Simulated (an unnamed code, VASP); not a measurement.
# KAsF6 (R-3): VASP beside the unnamed code, part 2 of 2

Aim: how closely do two programs agree when they are given the same cell, functional and k mesh? The cell is taken from a series of runs on this material, whose earlier steps may have relaxed, scaled, displaced or heated it; both programs get it as it stands.

VASP 6.6.1 and the unnamed code.

So far. Step 2 (unnamed code: single point, HSE06): The run ends at a pressure of -2.11 GPa, with forces up to 0.59 eV/Å.

**3. VASP: single point, HSE06**

Level of this step: HSE06; plane waves and PAW (K_sv, As, F) (VASP).

The same cell, functional, mesh and smearing now go to VASP, with its own data sets.

Lines of VASP's logs that name or quote its potential files are left out.

The run reads the wave functions of an earlier VASP run, which isn't shown here.

INCAR

```
SYSTEM = KAsF6
PREC = Accurate
ENCUT = 520
EDIFF = 1E-06
NELM = 100
ISMEAR = -1
SIGMA = 0.01
LREAL = .FALSE.
ALGO = Normal
LHFCALC = .TRUE.
AEXX = 0.25
GGA = PE
HFSCREEN = 0.208
LASPH = .TRUE.
NBANDS = 36
PRECFOCK = Fast
LORBIT = 11
LWAVE = .FALSE.
LCHARG = .FALSE.
KPAR = 8
ISIF = 2
```

POSCAR

```
KAsF6
1.0
    3.7236804028      2.1498678829      2.4119431700
   -3.7236804028      2.1498678829      2.4119431700
    0.0000000000     -4.2997357659      2.4119431700
K As F
1 1 6
Direct
    0.5000000000      0.5000000000      0.5000000000
    0.0000000000      0.0000000000      0.0000000000
    0.2785021344      0.9241615602      0.2230534288
    0.2230534288      0.2785021344      0.9241615602
    0.0758384398      0.7769465712      0.7214978656
    0.7769465712      0.7214978656      0.0758384398
    0.7214978656      0.0758384398      0.7769465712
    0.9241615602      0.2230534288      0.2785021344
```

KPOINTS

```
Automatic mesh
0
Gamma
4 4 4
0 0 0
```

The projector-augmented-wave data sets are K_sv, As and F (PBE family, release 64).

Started as:

```bash
> mpirun -np 8 vasp_std
```

Numbers of over 12 decimals in the logs are rounded to 6 here.

The log of the run:

```text
[banner, memory and clock lines left out]
running    8 mpi-ranks, on    1 nodes
 distrk:  each k-point on    1 cores,    8 groups
 distr:  one band on    1 cores,    1 groups

 POSCAR found type information on POSCAR K AsF
 POSCAR found :  3 types and       8 ions
|                                                                             |
|           W    W    AA    RRRRR   N    N  II  N    N   GGGG   !!!           |
|           W    W   A  A   R    R  NN   N  II  NN   N  G    G  !!!           |
|           W    W  A    A  R    R  N N  N  II  N N  N  G       !!!           |
|           W WW W  AAAAAA  RRRRR   N  N N  II  N  N N  G  GGG   !            |
|           WW  WW  A    A  R   R   N   NN  II  N   NN  G    G                |
|           W    W  A    A  R    R  N    N  II  N    N   GGGG   !!!           |
|                                                                             |
|     For optimal performance we recommend to set                             |
|       NCORE = 2 up to number-of-cores-per-socket                            |
|     NCORE specifies how many cores store one orbital (NPAR=cpu/NCORE).      |
|     This setting can greatly improve the performance of VASP for DFT.       |
|     The default, NCORE=1 might be grossly inefficient on modern             |
|     multi-core architectures or massively parallel machines. Do your        |
|     Unfortunately you need to use the default for GW and RPA                |
|     calculations (for HF NCORE is supported but not extensively tested      |
|     yet).                                                                   |
|                                                                             |

 LDA part: xc-table for (Slater+PW92), standard interpolation
 found WAVECAR, reading the header
 POSCAR, INCAR and KPOINTS ok, starting setup
 FFT: planning ... GRIDC
 FFT: planning ... GRID_SOFT
 FFT: planning ... GRID
 reading WAVECAR
 the WAVECAR file was read successfully
 initial charge from wavefunction
 entering main loop
       N       E                     dE             d eps       ncg     rms          rms(c)
DAV:   1    -0.464613530760E+02   -0.46461E+02   -0.12174E+00  1220   0.906E+00    0.273E+00
DAV:   2    -0.464652254891E+02   -0.38724E-02   -0.12687E-01  1240   0.203E+00    0.217E+00
DAV:   3    -0.464600013956E+02    0.52241E-02   -0.17095E-02  1212   0.716E-01    0.127E+00
DAV:   4    -0.464595087782E+02    0.49262E-03   -0.22395E-03  1232   0.240E-01    0.666E-01
DAV:   5    -0.464591142489E+02    0.39453E-03   -0.31613E-04  1296   0.129E-01    0.365E-01
DAV:   6    -0.464589962957E+02    0.11795E-03   -0.85394E-05  1296   0.712E-02    0.207E-01
DAV:   7    -0.464589570781E+02    0.39218E-04   -0.14456E-05  1320   0.305E-02    0.118E-01
DAV:   8    -0.464589442218E+02    0.12856E-04   -0.62254E-06  1284   0.174E-02    0.673E-02
DAV:   9    -0.464589406607E+02    0.35610E-05   -0.21158E-06  1048   0.107E-02    0.385E-02
DAV:  10    -0.464589398488E+02    0.81193E-06   -0.88155E-07   908   0.746E-03
   1 F= -.46458940E+02 E0= -.46458940E+02  d E =-.101545E-15
```

Parts of OUTCAR (step 3):

```text
ion  position               nearest neighbor table
   1  0.500  0.500  0.500-
   2  0.000  0.000  0.000-   4 1.75   6 1.75   3 1.75   7 1.75   5 1.75   8 1.75
   3  0.279  0.924  0.223-   2 1.75
   4  0.223  0.279  0.924-   2 1.75
   5  0.076  0.777  0.721-   2 1.75
   6  0.777  0.721  0.076-   2 1.75
   7  0.721  0.076  0.777-   2 1.75
   8  0.924  0.223  0.279-   2 1.75

  LATTYP: Found a trigonal (rhomboedric) cell.
 ALAT       =     4.9300301735
 COS(alpha) =    -0.1409737144

 Subroutine GETGRP returns: Found  6 space group operations
 (whereof  6 operations were pure point group operations)

The static configuration has the point symmetry S_6 .

 Found     14 irreducible k-points:

   k-points           NKPTS =     14   k-points in BZ     NKDIM =     64   number of bands    NBANDS=     36

   dimension x,y,z NGX =    40 NGY =   40 NGZ =   40
   dimension x,y,z NGXF=    80 NGYF=   80 NGZF=   80

   ENCUT  =  520.0 eV  38.22 Ry    6.18 a.u.   9.17  9.17  9.17*2*pi/ulx,y,z

   NELECT =      56.0000    total number of electrons

 k-points in reciprocal lattice and weights: Automatic mesh
   0.00000000  0.00000000  0.00000000       0.016
   0.25000000 -0.00000000  0.00000000       0.094
   0.50000000 -0.00000000  0.00000000       0.047
   0.25000000  0.25000000  0.00000000       0.094
   0.50000000  0.25000000  0.00000000       0.094
   0.50000000 -0.00000000 -0.25000000       0.094
  -0.25000000  0.25000000  0.00000000       0.094
   0.50000000  0.50000000  0.00000000       0.047
   0.25000000  0.25000000  0.25000000       0.031
[...]
-0.25000000  0.50000000  0.25000000       0.094
   0.50000000  0.50000000  0.50000000       0.016

  exchange ACFDT corr.  =         0.00000000  see jH, gK, PRB 81, 115126

 average (electrostatic) potential at core
       1 -30.7922       2 -53.9718       3 -72.5403       4 -72.5403       5 -72.5403
       6 -72.5403       7 -72.5403       8 -72.5403

 E-fermi :  -4.3956

 k-point     1 :       0.0000    0.0000    0.0000
  band No.  band energies     occupation
    ...
     24      -5.3119      2.00000
     25      -5.3119      2.00000
     26      -5.1546      2.00000
     27      -5.1546      2.00000
     28      -4.7181      2.00000
     29       3.0209      0.00000
     30       7.7601      0.00000
     31       9.7986      0.00000
     32       9.7986      0.00000
     33       9.8191      0.00000
    ...

 k-point     2 :       0.2500   -0.0000    0.0000
  band No.  band energies     occupation
    ...
     24      -5.5422      2.00000
     25      -5.3194      2.00000
     26      -5.1367      2.00000
     27      -5.0476      2.00000
     28      -4.7823      2.00000
     29       3.4321      0.00000
     30       7.6956      0.00000
     31       9.0063      0.00000
     32       9.2873      0.00000
     33       9.7564      0.00000
    ...

 k-point     3 :       0.5000   -0.0000    0.0000
  band No.  band energies     occupation
    ...
     24      -5.6415      2.00000
     25      -5.3272      2.00000
     26      -5.1331      2.00000
     27      -4.9669      2.00000
     28      -4.8542      2.00000
     29       3.8898      0.00000
     30       7.4855      0.00000
     31       8.6409      0.00000
     32       9.4169      0.00000
     33       9.4469      0.00000
    ...

  Total       -0.9733977     -0.9733977     -0.8438977     -0.0000016      0.0000000      0.0000000
  in kB      -13.4616541    -13.4616541    -11.6707272     -0.0000224      0.0000000      0.0000000
  external PRESSURE =     -12.8646784 kB  Pullay stress =       0.0000000 kB

  energy-cutoff  :      520.00
  volume of cell :      115.85
      direct lattice vectors                 reciprocal lattice vectors
     3.723680403  2.149867883  2.411943170     0.134275756  0.077524144  0.138201156
    -3.723680403  2.149867883  2.411943170    -0.134275756  0.077524144  0.138201156
     0.000000000 -4.299735766  2.411943170     0.000000000 -0.155048287  0.138201156

 POSITION                                       TOTAL-FORCE (eV/Angst)
 -----------------------------------------------------------------------------------
      0.00000     -0.00000      3.61791        -0.000000      0.000000     -0.000000
      0.00000      0.00000      0.00000         0.000000      0.000000     -0.000000
     -2.40423      1.62650      3.43875        -0.262456      0.105709     -0.214129
     -0.20647     -2.89537      3.43875         0.039681     -0.280148     -0.214129
     -2.61070     -1.26888      3.79708        -0.222774     -0.174439      0.214129
      0.20647      2.89537      3.79708        -0.039681      0.280148      0.214129
      2.40423     -1.62650      3.79708         0.262456     -0.105709      0.214129
      2.61070      1.26888      3.43875         0.222774      0.174439     -0.214129
 -----------------------------------------------------------------------------------
    total drift:                               -0.000004     -0.000004     -0.000004

  FREE ENERGIE OF THE ION-ELECTRON SYSTEM (eV)
  ---------------------------------------------------
  free  energy   TOTEN  =       -46.4589398488 eV

  energy  without entropy=      -46.4589398488  energy(sigma->0) =      -46.45893985

 total charge
# of ion       s       p       d       tot
------------------------------------------
    1        1.951   5.627   0.008   7.587
    2        0.985   1.256   0.493   2.734
    3        1.755   4.390   0.000   6.145
    4        1.755   4.390   0.000   6.145
    5        1.755   4.390   0.000   6.145
    6        1.755   4.390   0.000   6.145
    7        1.755   4.390   0.000   6.145
    8        1.755   4.390   0.000   6.145
--------------------------------------------------
tot         13.468  33.222   0.501  47.192

[... 3 further parts left out ...]
```

The run ends at a pressure of -1.29 GPa, with forces up to 0.35 eV/Å.

**4. Comparison**

Known differences besides the potentials themselves: exact exchange at q = 0 is treated differently, which shows on coarse meshes; VASP keeps PBE cores, the unnamed code makes them for the functional; the data sets hold 66 valence electrons in the unnamed code (on its PAW soft_1 files) and 56 in VASP; the cutoff is 420 eV in the unnamed code and 520 eV in VASP; VASP takes a coarser grid for exact exchange (PRECFOCK = Fast). Total energies have different zeros and are not compared.

The two programs side by side:

```
              quantity  unnamed  VASP  difference
        pressure (GPa)   -2.11  -1.29       -0.82
gap on the k mesh (eV)   7.806  7.739      +0.067
```

Forces (eV/Å; atoms numbered as in POSCAR):

```
atom        unnamed x, y, z           VASP x, y, z
  K1    0.000, 0.000, 0.000    0.000, 0.000, 0.000
 As2    0.000, 0.000, 0.000    0.000, 0.000, 0.000
  F3  -0.441, 0.175, -0.350  -0.262, 0.106, -0.214
  F4  0.069, -0.469, -0.350  0.040, -0.280, -0.214
  F5  -0.371, -0.294, 0.350  -0.223, -0.174, 0.214
  F6   -0.069, 0.469, 0.350   -0.040, 0.280, 0.214
  F7   0.441, -0.175, 0.350   0.262, -0.106, 0.214
  F8   0.371, 0.294, -0.350   0.223, 0.174, -0.214
```

The forces differ by 117 meV/Å r.m.s., which is 66.0 % of the r.m.s. force of 0.177 eV/Å (both taken over all components). A gap on the mesh is an upper bound, since the band edges may lie between its points.

**5. Results**

```
r.m.s. force difference (single point, HSE06)         : 117 meV/Å
difference in pressure (single point, HSE06)          : -0.82 GPa
difference in gap on the k mesh (single point, HSE06) : 0.067 eV
```

**Reading.** The r.m.s. force difference is 117 meV/Å (single point, HSE06), beyond the 12 meV/Å picked in this series as the mark of a large difference. The data sets hold unlike numbers of valence electrons (66 in the unnamed code and 56 in VASP), so part of the differences may come from the potentials. What causes the difference of the single point, HSE06 pair stays open here. How closely two codes agree says nothing of how well the functional describes the real material.

[Lines on the potential files, build, host, timing and source positions are cut from VASP's logs without a mark.]

[Logs are printed without paths, hosts, clocks, repeated set-up lines and the standing remarks that a program may print on its own settings, such as how far it seeks lower states.]

[Hosts, paths, dates, database ids (printed as entryN), source tags and the programs' standing remarks are cut or masked in the printed files.]

[VASP runs that did not converge can be left out without a line of their own.]
